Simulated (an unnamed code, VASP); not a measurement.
## GaN: VASP beside the unnamed code

Aim: how closely do two programs agree when they are given the same cell, functional and k mesh? The cell is taken from a series of runs on this material, whose earlier steps may have relaxed, scaled, displaced or heated it; both programs get it as it stands.

Program: the unnamed code. Level of theory: plane waves, with VASP 6.6.1 beside it; LDA. Results are calculated unless marked as measured.

## 1. The structure

Symmetry: P6_3mc, No. 186, hexagonal system. Conventional cell: a = 3.109 Å, b = 3.109 Å, c = 5.070 Å, α = 90.00°, β = 90.00°, γ = 120.00°. Nearest to N lie 4 Ga at 1.90 to 1.91 Å. Nearest to Ga lie 4 N at 1.90 to 1.91 Å. Farther neighbours and most contacts between anions are not listed.

## 2. VASP: zone-centre phonons, LDA

Second derivatives magnify differences that forces hide, and they need a tight electronic threshold.

Lines of VASP's logs that name or quote its potential files are left out.

Input file INCAR:

```
SYSTEM = GaN
PREC = Accurate
ENCUT = 600
EDIFF = 1E-08
NELM = 120
ISMEAR = 0
SIGMA = 0.01
LREAL = .FALSE.
ALGO = Normal
GGA = CA
NBANDS = 24
LORBIT = 11
LWAVE = .FALSE.
LCHARG = .FALSE.
ISIF = 2
IBRION = 8
LEPSILON = .TRUE.
LASPH = .TRUE.
GGA_COMPAT = .FALSE.
EFERMI = MIDGAP
KPAR = 2
```

Input file POSCAR:

```
GaN
1.0
    3.1087851263      0.0000000000      0.0000000000
   -1.5543925631      2.6922868943      0.0000000000
    0.0000000000      0.0000000000      5.0697369143
N Ga
2 2
Direct
    0.3333333333      0.6666666667      0.3756091127
    0.6666666667      0.3333333333      0.8756091127
    0.3333333333      0.6666666667      0.9993908873
    0.6666666667      0.3333333333      0.4993908873
```

Input file KPOINTS:

```
Automatic mesh
0
Gamma
15 15 8
0 0 0
```

The projector-augmented-wave data sets are N and Ga_d (LDA family, release 64).

Launch:

```console
> mpirun -np 2 vasp_std
```

Numbers of over 12 decimals in the logs are rounded to 6 here.

Log:

```text
[banner, memory and clock lines left out]
running    2 mpi-ranks, on    1 nodes
 distrk:  each k-point on    1 cores,    2 groups
 distr:  one band on    1 cores,    1 groups

 POSCAR found type information on POSCAR N Ga
 POSCAR found :  2 types and       4 ions
 LDA part: xc-table for (Slater(with rela. corr.)+CA(PZ))
 , standard interpolation
 POSCAR, INCAR and KPOINTS ok, starting setup
 FFT: planning ... GRIDC
 FFT: planning ... GRID_SOFT
 FFT: planning ... GRID
 WAVECAR not read
 entering main loop
       N       E                     dE             d eps       ncg     rms          rms(c)
DAV:   1     0.283480349344E+03    0.28348E+03   -0.19852E+04  7096   0.312E+03
DAV:   2     0.126794431833E+01   -0.28221E+03   -0.26982E+03  7192   0.545E+02
DAV:   3    -0.312653691172E+02   -0.32533E+02   -0.32267E+02  7688   0.148E+02
DAV:   4    -0.321764676657E+02   -0.91110E+00   -0.90954E+00  7984   0.272E+01
DAV:   5    -0.321935429359E+02   -0.17075E-01   -0.17069E-01  7728   0.344E+00    0.110E+01
DAV:   6    -0.278654736646E+02    0.43281E+01   -0.12799E+01 11240   0.574E+01    0.312E+00
DAV:   7    -0.279095357439E+02   -0.44062E-01   -0.15259E+00  7160   0.916E+00    0.262E+00
DAV:   8    -0.278694965929E+02    0.40039E-01   -0.26483E-01 11000   0.670E+00    0.102E+00
DAV:   9    -0.278472787535E+02    0.22218E-01   -0.88721E-02 11080   0.501E+00    0.273E-01
DAV:  10    -0.278481066583E+02   -0.82790E-03   -0.49833E-03  7544   0.637E-01    0.101E-01
DAV:  11    -0.278478286282E+02    0.27803E-03   -0.13150E-03 10632   0.664E-01    0.201E-02
DAV:  12    -0.278478368781E+02   -0.82499E-05   -0.12572E-04  6928   0.929E-02    0.124E-02
DAV:  13    -0.278478350388E+02    0.18394E-05   -0.28324E-05 11320   0.553E-02    0.761E-03
DAV:  14    -0.278478348076E+02    0.23120E-06   -0.45266E-06  7288   0.193E-02    0.327E-03
DAV:  15    -0.278478348172E+02   -0.95879E-08   -0.36722E-07  8488   0.439E-03    0.400E-04
DAV:  16    -0.278478348137E+02    0.34934E-08   -0.14660E-08  4480   0.257E-03
   1 F= -.27847835E+02 E0= -.27847835E+02  d E =0.000000E+00
 Linear response reoptimize wavefunctions to high precision
DAV:   1    -0.278478348137E+02   -0.71850E-10   -0.11600E-08  8320   0.152E-03
DAV:   2    -0.278478348138E+02   -0.99135E-10   -0.84294E-10  3792   0.204E-04
 Linear response G [H, r] |phi>, progress :
  Direction:   1
       N       E                     dE             d eps       ncg     rms
 LRF_COMMUTATOR internal error: the vector H(1)-e(1) S(1) |phi(0)> is not orthog
 onal to |phi(0)> (1.042147791048033E-004,1.630640067418199E-015)
 LRF_COMMUTATOR internal error: the vector H(1)-e(1) S(1) |phi(0)> is not orthog
 onal to |phi(0)> (-1.042147789983364E-004,-5.412337245047638E-015)
RMM:   1    -0.926263029799E+02   -0.92626E+02    0.71056E+01  7860   0.361E+02
 LRF_COMMUTATOR internal error: the vector H(1)-e(1) S(1) |phi(0)> is not orthog
 onal to |phi(0)> (-1.060414766341153E-004,-2.907396545737129E-015)
 LRF_COMMUTATOR internal error: the vector H(1)-e(1) S(1) |phi(0)> is not orthog
 onal to |phi(0)> (1.060414767447004E-004,2.425143419415576E-015)
 LRF_COMMUTATOR internal error: the vector H(1)-e(1) S(1) |phi(0)> is not orthog
 onal to |phi(0)> (-1.017980123500309E-004,-2.553512956637860E-015)
 LRF_COMMUTATOR internal error: the vector H(1)-e(1) S(1) |phi(0)> is not orthog
 onal to |phi(0)> (1.017980132022971E-004,7.882583474838611E-015)
 LRF_COMMUTATOR internal error: the vector H(1)-e(1) S(1) |phi(0)> is not orthog
 onal to |phi(0)> (-1.052491023062693E-004,-3.084338340286763E-014)
 LRF_COMMUTATOR internal error: the vector H(1)-e(1) S(1) |phi(0)> is not orthog
 onal to |phi(0)> (1.052491030040740E-004,1.724315135120946E-015)
 LRF_COMMUTATOR internal error: the vector H(1)-e(1) S(1) |phi(0)> is not orthog
 onal to |phi(0)> (-1.075578912314579E-004,1.681987882307112E-014)
 LRF_COMMUTATOR internal error: the vector H(1)-e(1) S(1) |phi(0)> is not orthog
 onal to |phi(0)> (1.075578911850505E-004,7.608497165634276E-015)
 LRF_COMMUTATOR internal error: the vector H(1)-e(1) S(1) |phi(0)> is not orthog
 onal to |phi(0)> (-1.017646413008499E-004,1.185683495830148E-015)
 LRF_COMMUTATOR internal error: the vector H(1)-e(1) S(1) |phi(0)> is not orthog
 onal to |phi(0)> (1.017646414238904E-004,2.237793284010081E-015)
RMM:   2    -0.863732180344E+02    0.62531E+01   -0.26110E+02 11598   0.878E+01
 LRF_COMMUTATOR internal error: the vector H(1)-e(1) S(1) |phi(0)> is not orthog
 onal to |phi(0)> (-1.060414766322626E-004,-4.773959005888173E-015)
 LRF_COMMUTATOR internal error: the vector H(1)-e(1) S(1) |phi(0)> is not orthog
 onal to |phi(0)> (1.060414767457829E-004,5.623973509116809E-015)
 LRF_COMMUTATOR internal error: the vector H(1)-e(1) S(1) |phi(0)> is not orthog
 onal to |phi(0)> (-1.017980123595302E-004,-2.955968803064479E-015)
 LRF_COMMUTATOR internal error: the vector H(1)-e(1) S(1) |phi(0)> is not orthog
 onal to |phi(0)> (1.017980131996533E-004,8.680556273787943E-015)
[...]
RMM:   2    -0.521547816346E+00   -0.44448E+00   -0.19051E-01 44863   0.224E+00    0.109E+00
RMM:   3    -0.526268930311E+00   -0.47211E-02   -0.39106E-02 45272   0.868E-01    0.633E-01
RMM:   4    -0.541505131700E+00   -0.15236E-01   -0.12238E-02 45951   0.775E-01    0.500E-02
RMM:   5    -0.541464229435E+00    0.40902E-04   -0.81642E-04 47771   0.196E-01    0.380E-02
[...]
RMM:   8    -0.231336919087E+00   -0.65588E-05   -0.67073E-09 84193   0.959E-04    0.494E-05
RMM:   9    -0.231336915129E+00    0.39585E-08   -0.24888E-08 89304   0.297E-04    0.211E-05
 first order change of Fermi-energy   0.18404E+00
 force on displaced ion       1 direction 1 : -16.200   0.001   0.000
 Born effective charge ion    1 direction 1 :  -2.560  -0.000  -0.000
 Linear response progress:
  Degree of freedom:   2/  4
       N       E                     dE             d eps       ncg     rms          rms(c)
RMM:   1    -0.254379152736E+00   -0.25438E+00    0.12962E-01 23918   0.360E+00
RMM:   2    -0.244943641323E+00    0.94355E-02   -0.20162E-02 15603   0.125E+00    0.151E-01
RMM:   3    -0.245382801648E+00   -0.43916E-03   -0.31044E-03 16298   0.448E-01    0.704E-02
RMM:   4    -0.246338091455E+00   -0.95529E-03   -0.69318E-04 17744   0.190E-01    0.192E-02
RMM:   5    -0.246479559119E+00   -0.14147E-03   -0.83693E-05 17354   0.525E-02    0.773E-03
RMM:   6    -0.246535789143E+00   -0.56230E-04   -0.15407E-05 18364   0.173E-02    0.194E-03
RMM:   7    -0.246534253413E+00    0.15357E-05   -0.34500E-06 16403   0.734E-03    0.721E-04
RMM:   8    -0.246530453916E+00    0.37995E-05   -0.12258E-06 17875   0.257E-03    0.254E-04
RMM:   9    -0.246530438475E+00    0.15440E-07   -0.20444E-07 18290   0.838E-04    0.736E-05
RMM:  10    -0.246530202553E+00    0.23592E-06   -0.18184E-07 18771   0.282E-04    0.165E-05
RMM:  11    -0.246530295414E+00   -0.92861E-07   -0.34231E-08 18638   0.110E-04    0.379E-06
RMM:  12    -0.246530314516E+00   -0.19102E-07   -0.11455E-08 18764   0.508E-05    0.195E-06
RMM:  13    -0.246530303863E+00    0.10653E-07   -0.75225E-09 18336   0.315E-05    0.662E-07
RMM:  14    -0.246530307756E+00   -0.38930E-08   -0.33141E-09 18097   0.216E-05    0.191E-07
 first order change of Fermi-energy  -0.18820E+00
 force on displaced ion       1 direction 3 :  -0.000   0.000 -21.244
 Born effective charge ion    1 direction 3 :   0.000   0.000  -2.692
 Linear response progress:
  Degree of freedom:   3/  4
       N       E                     dE             d eps       ncg     rms          rms(c)
RMM:   1    -0.164688084499E+00   -0.16469E+00    0.30954E-01 57876   0.854E+00
RMM:   2    -0.161855631167E+00    0.28325E-02   -0.50481E-02 82345   0.169E+00    0.597E-02
RMM:   3    -0.161996925262E+00   -0.14129E-03   -0.35137E-03 85720   0.419E-01    0.361E-02
RMM:   4    -0.161672780650E+00    0.32414E-03   -0.31107E-04 88742   0.131E-01    0.489E-03
RMM:   5    -0.161658938413E+00    0.13842E-04   -0.79844E-05 91167   0.419E-02    0.246E-03
RMM:   6    -0.161648709209E+00    0.10229E-04   -0.61729E-05 91620   0.158E-02    0.493E-04
RMM:   7    -0.161644593642E+00    0.41156E-05   -0.20569E-05 93375   0.656E-03    0.287E-04
RMM:   8    -0.161642947536E+00    0.16461E-05   -0.92709E-06 92287   0.291E-03    0.312E-05
RMM:   9    -0.161642270044E+00    0.67749E-06   -0.25052E-06 94124   0.141E-03    0.213E-05
RMM:  10    -0.161641952223E+00    0.31782E-06   -0.41335E-07 92664   0.727E-04    0.769E-06
RMM:  11    -0.161641805513E+00    0.14671E-06    0.58313E-07 94141   0.406E-04    0.342E-06
RMM:  12    -0.161641768019E+00    0.37494E-07    0.61650E-07 93228   0.239E-04    0.123E-06
RMM:  13    -0.161641720200E+00    0.47820E-07    0.82181E-07 94012   0.150E-04    0.966E-07
RMM:  14    -0.161641747150E+00   -0.26950E-07    0.68649E-07 97233   0.984E-05    0.963E-07
RMM:  15    -0.161641773370E+00   -0.26219E-07    0.43372E-07 91203   0.679E-05    0.128E-06
RMM:  16    -0.161641780697E+00   -0.73274E-08    0.34413E-07 79583   0.497E-05    0.140E-06
RMM:  17    -0.161641795156E+00   -0.14459E-07    0.21378E-07 73540   0.384E-05    0.175E-06
RMM:  18    -0.161641793948E+00    0.12086E-08    0.22255E-07 70455   0.312E-05    0.189E-06
RMM:  19    -0.161641805387E+00   -0.11439E-07    0.11595E-07 69710   0.266E-05    0.209E-06
RMM:  20    -0.161641803284E+00    0.21029E-08    0.14005E-07 68027   0.236E-05    0.218E-06
RMM:  21    -0.161641808385E+00   -0.51010E-08    0.73548E-08 66243   0.216E-05    0.196E-06
 first order change of Fermi-energy   0.33294E+00
 force on displaced ion       3 direction 1 : -15.969   0.000  -0.000
 Born effective charge ion    3 direction 1 :   2.560  -0.000   0.000
 Linear response progress:
  Degree of freedom:   4/  4
       N       E                     dE             d eps       ncg     rms          rms(c)
RMM:   1    -0.181463043769E+00   -0.18146E+00    0.33034E-01 12390   0.871E+00
RMM:   2    -0.176161803146E+00    0.53012E-02   -0.58017E-02 17152   0.172E+00    0.970E-02
RMM:   3    -0.175337343471E+00    0.82446E-03   -0.28419E-03 18373   0.439E-01    0.447E-02
RMM:   4    -0.174981078398E+00    0.35627E-03    0.47507E-04 18661   0.137E-01    0.226E-02
RMM:   5    -0.174816216455E+00    0.16486E-03    0.47535E-04 18694   0.618E-02    0.452E-03
RMM:   6    -0.174864826583E+00   -0.48610E-04    0.10211E-04 18180   0.209E-02    0.256E-03
RMM:   7    -0.174882914788E+00   -0.18088E-04   -0.36243E-06 19269   0.774E-03    0.675E-04
RMM:   8    -0.174883663964E+00   -0.74918E-06    0.92757E-06 17939   0.338E-03    0.120E-04
RMM:   9    -0.174883610231E+00    0.53733E-07    0.10654E-05 20100   0.143E-03    0.577E-05
RMM:  10    -0.174884320881E+00   -0.71065E-06    0.21137E-06 18948   0.577E-04    0.175E-05
RMM:  11    -0.174884282093E+00    0.38788E-07    0.17756E-06 19237   0.302E-04    0.754E-06
RMM:  12    -0.174884294799E+00   -0.12706E-07    0.13152E-06 18973   0.164E-04    0.312E-06
RMM:  13    -0.174884233203E+00    0.61595E-07    0.18475E-06 19964   0.967E-05    0.144E-06
RMM:  14    -0.174884331501E+00   -0.98298E-07    0.89724E-07 19474   0.612E-05    0.743E-07
RMM:  15    -0.174884437460E+00   -0.10596E-06   -0.17289E-07 18116   0.438E-05    0.361E-07
RMM:  16    -0.174884398141E+00    0.39318E-07    0.23481E-07 19761   0.325E-05    0.575E-07
RMM:  17    -0.174884421874E+00   -0.23732E-07   -0.37697E-09 17455   0.259E-05    0.872E-07
RMM:  18    -0.174884407529E+00    0.14345E-07    0.13502E-07 16634   0.223E-05    0.600E-07
RMM:  19    -0.174884425924E+00   -0.18394E-07   -0.45586E-08 14877   0.201E-05    0.747E-07
RMM:  20    -0.174884417174E+00    0.87495E-08    0.40680E-08 14515   0.188E-05    0.710E-07
 first order change of Fermi-energy   0.18803E+00
 force on displaced ion       3 direction 3 :   0.000  -0.000 -23.529
 Born effective charge ion    3 direction 3 :  -0.000  -0.000   2.692
 Born effective charges drift removed
 Linear response finished
```

[end of part 1 of 3]

[Lines on the potential files, build, host, timing and source positions are cut from VASP's logs without a mark.]

[Logs are printed without paths, hosts, clocks, repeated set-up lines and the standing remarks that a program may print on its own settings, such as how far it seeks lower states.]

[Hosts, paths, dates, database ids (printed as entryN), source tags and the programs' standing remarks are cut or masked in the printed files.]

[VASP runs that did not converge can be left out without a line of their own.]
